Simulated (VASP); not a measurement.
# Ta2O5 (I4/mmm) in VASP: single point with r2SCAN

Aim: the single point of Ta2O5 with r2SCAN.

Program: VASP 6.6.1. These are calculated values, not measurements. Logs are shortened: lines on timing, memory, paths and dates and some standing lists are left out, and cuts for length are marked.

## 1. The cell of the first run

Symmetry: I4/mmm, No. 139, tetragonal system. Conventional cell: a = 5.247 Å, b = 5.247 Å, c = 9.551 Å, α = 90.00°, β = 90.00°, γ = 90.00°. Within 2.5 Å of Ta (site symmetry 4mm) lie 5 O at 1.88 to 1.92 Å. Within 2.5 Å of O (site symmetry 4/mmm) lie 2 Ta at 1.88 Å. O (site symmetry 2/m) has 2 Ta at 1.92 Å within 2.5 Å.

## 2. Single point, r2SCAN

POSCAR reads:

```
Ta2O5
1.0
   -2.6235558931      2.6235558931      4.7757106043
    2.6235558931     -2.6235558931      4.7757106043
    2.6235558931      2.6235558931     -4.7757106043
Ta O
2 5
Direct
    0.1972472311      0.1972472311      0.0000000000
    0.8027527689      0.8027527689      0.0000000000
    0.0000000000      0.0000000000      0.0000000000
    0.5000000000      0.0000000000      0.0000000000
    0.0000000000      0.5000000000      0.0000000000
    0.0000000000      0.0000000000      0.5000000000
    0.5000000000      0.5000000000      0.5000000000
```

INCAR.step1 reads:

```
  PREC = Accurate
  ENCUT = 520
  ISMEAR = 0
  SIGMA = 0.02
  LREAL = False
  LASPH = True
  NELM = 100
  NBANDS = 35
  GGA = PE
  ALGO = Normal
  EDIFF = 1E-4
  LWAVE = True
  LCHARG = False
```

INCAR.step2 reads:

```
  PREC = Accurate
  ENCUT = 520
  EDIFF = 1E-6
  ISMEAR = 0
  SIGMA = 0.02
  LREAL = False
  LASPH = True
  NELM = 100
  ALGO = Normal
  ISIF = 2
  LWAVE = False
  LCHARG = False
  METAGGA = R2SCAN
  LMIXTAU = True
  NBANDS = 35
  ISTART = 1
```

KPOINTS reads:

```
regular mesh
0
Gamma
  8 8 8
```

Potentials or basis: VASP PAW PBE potentials, release 64 (Ta_pv, O).

Command:

```
> cat potpaw_PBE.64/Ta_pv/POTCAR potpaw_PBE.64/O/POTCAR > POTCAR
> cp INCAR.step1 INCAR
> mpirun -np 1 vasp_std > vasp.out
> cp INCAR.step2 INCAR
> mpirun -np 1 vasp_std > vasp.out
```

OUTCAR:

```text
PREC = Accurate
   ENCUT = 520
   EDIFF = 1E-6
   ISMEAR = 0
   LREAL = False
   LASPH = True
   NELM = 100
   ISIF = 2
   METAGGA = R2SCAN
   ISTART = 1

 ion  position               nearest neighbor table
   1  0.197  0.197  0.000-   3 1.88   4 1.92   5 1.92   7 1.92   6 1.92
   2  0.803  0.803  0.000-   3 1.88   4 1.92   5 1.92   6 1.92   7 1.92
   3  0.000  0.000  0.000-   1 1.88   2 1.88
   4  0.500  0.000  0.000-   1 1.92   2 1.92
   5  0.000  0.500  0.000-   1 1.92   2 1.92
   6  0.000  0.000  0.500-   1 1.92   2 1.92
   7  0.500  0.500  0.500-   2 1.92   1 1.92

  LATTYP: Found a body centered tetragonal cell.
 ALAT       =     5.2471117862
 C/A-ratio  =     1.8203197488

  Lattice vectors:

 A1 = (  -2.6235558931,   2.6235558931,   4.7757106043)
 A2 = (   2.6235558931,  -2.6235558931,   4.7757106043)
 A3 = (   2.6235558931,   2.6235558931,  -4.7757106043)

Analysis of symmetry for initial positions (statically):
=====================================================================
 Subroutine PRICEL returns:
 Original cell was already a primitive cell.

 Routine SETGRP: Setting up the symmetry group for a
 body centered tetragonal supercell.

 Subroutine GETGRP returns: Found 16 space group operations
 (whereof 16 operations were pure point group operations)
 out of a pool of 16 trial point group operations.

The static configuration has the point symmetry D_4h.

Analysis of symmetry for dynamics (positions and initial velocities):
=====================================================================
 Subroutine PRICEL returns:
 Original cell was already a primitive cell.

 Routine SETGRP: Setting up the symmetry group for a
 body centered tetragonal supercell.

 Subroutine GETGRP returns: Found 16 space group operations
 (whereof 16 operations were pure point group operations)
 out of a pool of 16 trial point group operations.

The dynamic configuration has the point symmetry D_4h.

 Subroutine INISYM returns: Found 16 space group operations
 (whereof 16 operations are pure point group operations),
 and found     1 'primitive' translations

----------------------------------------------------------------------------------------

                                     Primitive cell

  volume of cell :     131.4857

  direct lattice vectors                    reciprocal lattice vectors
    -2.623555893  2.623555893  4.775710604     0.000000000  0.190581036  0.104696461
     2.623555893 -2.623555893  4.775710604     0.190581036  0.000000000  0.104696461
     2.623555893  2.623555893 -4.775710604     0.190581036  0.190581036  0.000000000

  length of vectors
     6.047603064  6.047603064  6.047603064     0.217445350  0.217445350  0.269522286

  position of ions in fractional coordinates (direct lattice)
     0.197247231  0.197247231  0.000000000
     0.802752769  0.802752769  0.000000000
     0.000000000  0.000000000  0.000000000
     0.500000000  0.000000000  0.000000000
     0.000000000  0.500000000  0.000000000
     1.000000000  1.000000000  0.500000000
     0.500000000  0.500000000  0.500000000

  ion indices of the primitive-cell ions
   primitive index   ion index
                 1           1
                 2           2
                 3           3
                 4           4
                 5           5
                 6           6
                 7           7

----------------------------------------------------------------------------------------

 KPOINTS: regular mesh

Automatic generation of k-mesh.
 Grid dimensions read from file:
 generate k-points for:    8    8    8

 Generating k-lattice:

  Cartesian coordinates                     Fractional coordinates (reciprocal lattice)
     0.000000000  0.023822629  0.013087058     0.125000000  0.000000000 -0.000000000
     0.023822629  0.000000000  0.013087058     0.000000000  0.125000000 -0.000000000
     0.023822629  0.023822629  0.000000000     0.000000000  0.000000000  0.125000000

  Length of vectors
     0.027180669  0.027180669  0.033690286

  Shift w.r.t. Gamma in fractional coordinates (k-lattice)
     0.000000000  0.000000000  0.000000000

 Subroutine IBZKPT returns following result:
 ===========================================

 Found     59 irreducible k-points:

 Following reciprocal coordinates:
            Coordinates               Weight
  0.000000  0.000000  0.000000      1.000000
  0.125000  0.000000 -0.000000      8.000000
  0.250000  0.000000 -0.000000      8.000000
  0.375000  0.000000 -0.000000      8.000000
  0.500000  0.000000 -0.000000      4.000000
  0.125000  0.125000 -0.000000      8.000000
[... 16 lines left out ...]
  0.250000  0.125000  0.125000     16.000000
  0.375000  0.125000  0.125000      8.000000
 [... further k-points ...]
   k-points           NKPTS =     59   k-points in BZ     NKDIM =     59   number of bands    NBANDS=     35
   number of dos      NEDOS =    301   number of ions     NIONS =      7
   total plane-waves  NPLWV = 110592
   dimension x,y,z NGX =    48 NGY =   48 NGZ =   48
   dimension x,y,z NGXF=    96 NGYF=   96 NGZF=   96
   ions per type =               2   5
   NGX,Y,Z   is equivalent  to a cutoff of  13.19, 13.19, 13.19 a.u.
   NGXF,Y,Z  is equivalent  to a cutoff of  26.39, 26.39, 26.39 a.u.
 SYSTEM =  unknown system
   PREC   = accura    normal or accurate (medium, high low for compatibility)
   ISTART =      1    job   : 0-new  1-cont  2-samecut
   ICHARG =      0    charge: 1-file 2-atom 10-const
   ISPIN  =      1    spin polarized calculation?
   LNONCOLLINEAR =      F non collinear calculations
   LSORBIT =      F    spin-orbit coupling
   LASPH  =      T    aspherical Exc in radial PAW
   ENCUT  =  520.0 eV  38.22 Ry    6.18 a.u.  11.24 11.24 11.24*2*pi/ulx,y,z
   NELM   =    100;   NELMIN=  2; NELMDL=  0     # of ELM steps
   EDIFF  = 0.1E-05   stopping-criterion for ELM
   LREAL  =      F    real-space projection
   EDIFFG = 0.1E-04   stopping-criterion for IOM
   NSW    =      0    number of steps for IOM
   IBRION =     -1    ionic relax: 0-MD 1-quasi-New 2-CG
   NFREE  =      0    steps in history (QN), initial steepest desc. (CG)
   ISIF   =      2    stress and relaxation
   ISYM   =      2    0-nonsym 1-usesym 2-fastsym
   POTIM  = 0.5000    time-step for ionic-motion
   TEBEG  =    0.0;   TEEND  =   0.0 temperature during run
   PSTRESS=    0.0 pullay stress
   NELECT =      52.0000    total number of electrons
   NUPDOWN=      -1.0000    fix difference up-down
   EMIN   =  10.00;   EMAX   =-10.00  energy-range for DOS
   EFERMI =   0.00;   METHOD = LEGACY
   ISMEAR =     0;   SIGMA  =   0.02  broadening in eV -4-tet -1-fermi 0-gaus
   EFERMI_NEDOS =   21; number of points for ismear=-14 and -15
   IALGO  =     38    algorithm
   IMIX   =      4    mixing-type and parameters
     AMIX     =   0.40;   BMIX     =  1.00
     AMIX_MAG =   1.60;   BMIX_MAG =  1.00
  volume/ion in A,a.u.               =      18.78       126.76
  Fermi-wavevector in a.u.,A,eV,Ry     =   1.201664  2.270816 19.646765  1.443996
  Thomas-Fermi vector in A             =   2.337467
   LORBIT       =      0    0 simple, 1 ext, 2 COOP (PROOUT), +10 PAW based schemes
   METAGGA = R2SCAN    functional components
   LHFCALC =     F    Hartree Fock is set to
   AEXX    =    0.0000 exact exchange contribution
   IVDW    =     0    specifies the selected vdW correction
   LEPSILON=     F    determine dielectric tensor
   LRPA    =     F    only Hartree local field effects (RPA)
 non-spin polarized calculation
 Gauss-broadening in eV      SIGMA  =   0.02
  energy-cutoff  :      520.00
  volume of cell :      131.49
 maximum number of plane-waves:      3568
 NGX is ok and might be reduce to    48
   NGX = 23   NGY = 23   NGZ = 23

 number of electron      52.0000003 magnetization

 Free energy of the ion-electron system (eV)
  ---------------------------------------------------
  ext. energy  EPLUGINS =         0.00000000
  ---------------------------------------------------
  free energy    TOTEN  =      -147.39282811 eV

  energy without entropy =     -147.39282811  energy(sigma->0) =     -147.39282811

 E-fermi :  -0.2601     XC(G=0):  -8.6151

 val. band max:       -0.3978917160   @ k =   0.0000   0.0000   0.0000
 cond. band min:       1.7209861618   @ k =   0.0000   0.0000   0.0000
 fundamental gap:      2.1188778777
 Fermi energy:        -0.2600660361

 k-point     1 :       0.0000    0.0000    0.0000
  band No.  band energies     occupation
      1     -36.8565      2.00000
      2     -36.7327      2.00000
      3     -36.6036      2.00000
      4     -36.6036      2.00000
      5     -36.4720      2.00000
      6     -36.4720      2.00000
[... 27 lines left out ...]
     34       6.7677      0.00000
     35       6.7677      0.00000

 k-point     2 :       0.1250    0.0000   -0.0000
  band No.  band energies     occupation
      1     -36.8561      2.00000
      2     -36.7342      2.00000
      3     -36.5987      2.00000
      4     -36.5980      2.00000
      5     -36.4771      2.00000
      6     -36.4769      2.00000
[... 27 lines left out ...]
     34       6.5937      0.00000
     35       6.7889      0.00000

 k-point     3 :       0.2500    0.0000   -0.0000
  band No.  band energies     occupation
      1     -36.8551      2.00000
      2     -36.7377      2.00000
      3     -36.5846      2.00000
      4     -36.5827      2.00000
      5     -36.4915      2.00000
      6     -36.4908      2.00000
[... 27 lines left out ...]
     34       6.1375      0.00000
     35       6.8293      0.00000
[... 723 lines left out ...]
 k-point    23 :       0.2500    0.1250    0.1250
  band No.  band energies     occupation
      1     -36.8531      2.00000
      2     -36.7395      2.00000
      3     -36.6037      2.00000
      4     -36.5680      2.00000
      5     -36.5068      2.00000
      6     -36.4723      2.00000
[... 27 lines left out ...]
     34       6.2354      0.00000
     35       6.4165      0.00000

 k-point    24 :       0.3750    0.1250    0.1250
  band No.  band energies     occupation
      1     -36.8525      2.00000
      2     -36.7402      2.00000
      3     -36.5900      2.00000
      4     -36.5894      2.00000
      5     -36.4858      2.00000
      6     -36.4856      2.00000
[... 27 lines left out ...]
     34       5.7591      0.00000
     35       6.6214      0.00000

 [... further k-points ...]

------------------------ aborting loop because EDIFF is reached ----------------------------------------

  FORCE on cell =-STRESS in cart. coord.  units (eV):
  Direction    XX          YY          ZZ          XY          YZ          ZX
  --------------------------------------------------------------------------------------
  -------------------------------------------------------------------------------------
  Total        0.9673606      0.9673606      0.6484310      0.0000000      0.0000000      0.0000000
  in kB       11.7874625     11.7874625      7.9012479      0.0000000      0.0000000      0.0000000
  external PRESSURE =      10.4920576 kB  Pullay stress =       0.0000000 kB

 VOLUME and BASIS-vectors are now :
 -----------------------------------------------------------------------------
  energy-cutoff  :      520.00
  volume of cell :      131.49
      direct lattice vectors                 reciprocal lattice vectors
    -2.623555893  2.623555893  4.775710604     0.000000000  0.190581036  0.104696461
     2.623555893 -2.623555893  4.775710604     0.190581036  0.000000000  0.104696461
     2.623555893  2.623555893 -4.775710604     0.190581036  0.190581036  0.000000000

 POSITION                                       TOTAL-FORCE (eV/Angst)
 -----------------------------------------------------------------------------------
      0.00000      0.00000      1.88399        -0.000000     -0.000000      0.019479
      0.00000      0.00000      7.66743        -0.000000     -0.000000     -0.019479
      0.00000      0.00000      0.00000         0.000000      0.000000      0.000000
     -1.31178      1.31178      2.38786         0.000000      0.000000     -0.000000
      1.31178     -1.31178      2.38786         0.000000      0.000000      0.000000
      1.31178      1.31178     -2.38786         0.000000      0.000000      0.000000
      1.31178      1.31178      2.38786         0.000000      0.000000     -0.000000
 -----------------------------------------------------------------------------------
    total drift:                                0.000000      0.000000     -0.000000

  FREE ENERGIE OF THE ION-ELECTRON SYSTEM (eV)
  ---------------------------------------------------
  free  energy   TOTEN  =      -147.3928281094 eV

  energy  without entropy=     -147.3928281094  energy(sigma->0) =     -147.39282811
```

Run time: 9.2 min. Hardware: 1 thread of Intel Xeon 6975P-C (Granite Rapids), shared host; peak memory 0.49 GiB.

What came out:

```yaml
Free_energy: -147.3928 eV
Pressure: 1.0 GPa
Largest_force: 0.019 eV/Å
Band_gap_on_the_k_mesh: 2.12 eV
```

Forces on the atoms (eV/Å):
```
Ta   0.000  0.000  0.019
Ta   0.000  0.000 -0.019
O    0.000  0.000  0.000
O    0.000  0.000  0.000
O    0.000  0.000  0.000
O    0.000  0.000  0.000
O    0.000  0.000  0.000
```

Stress tensor (GPa, compression positive):
```
1.18 0.00 0.00
0.00 1.18 0.00
0.00 0.00 0.79
```

Caveat: the PAW data sets were made with another functional, which shifts forces and pressure a little; spin-orbit coupling is left out, which moves the levels of the heavy elements.
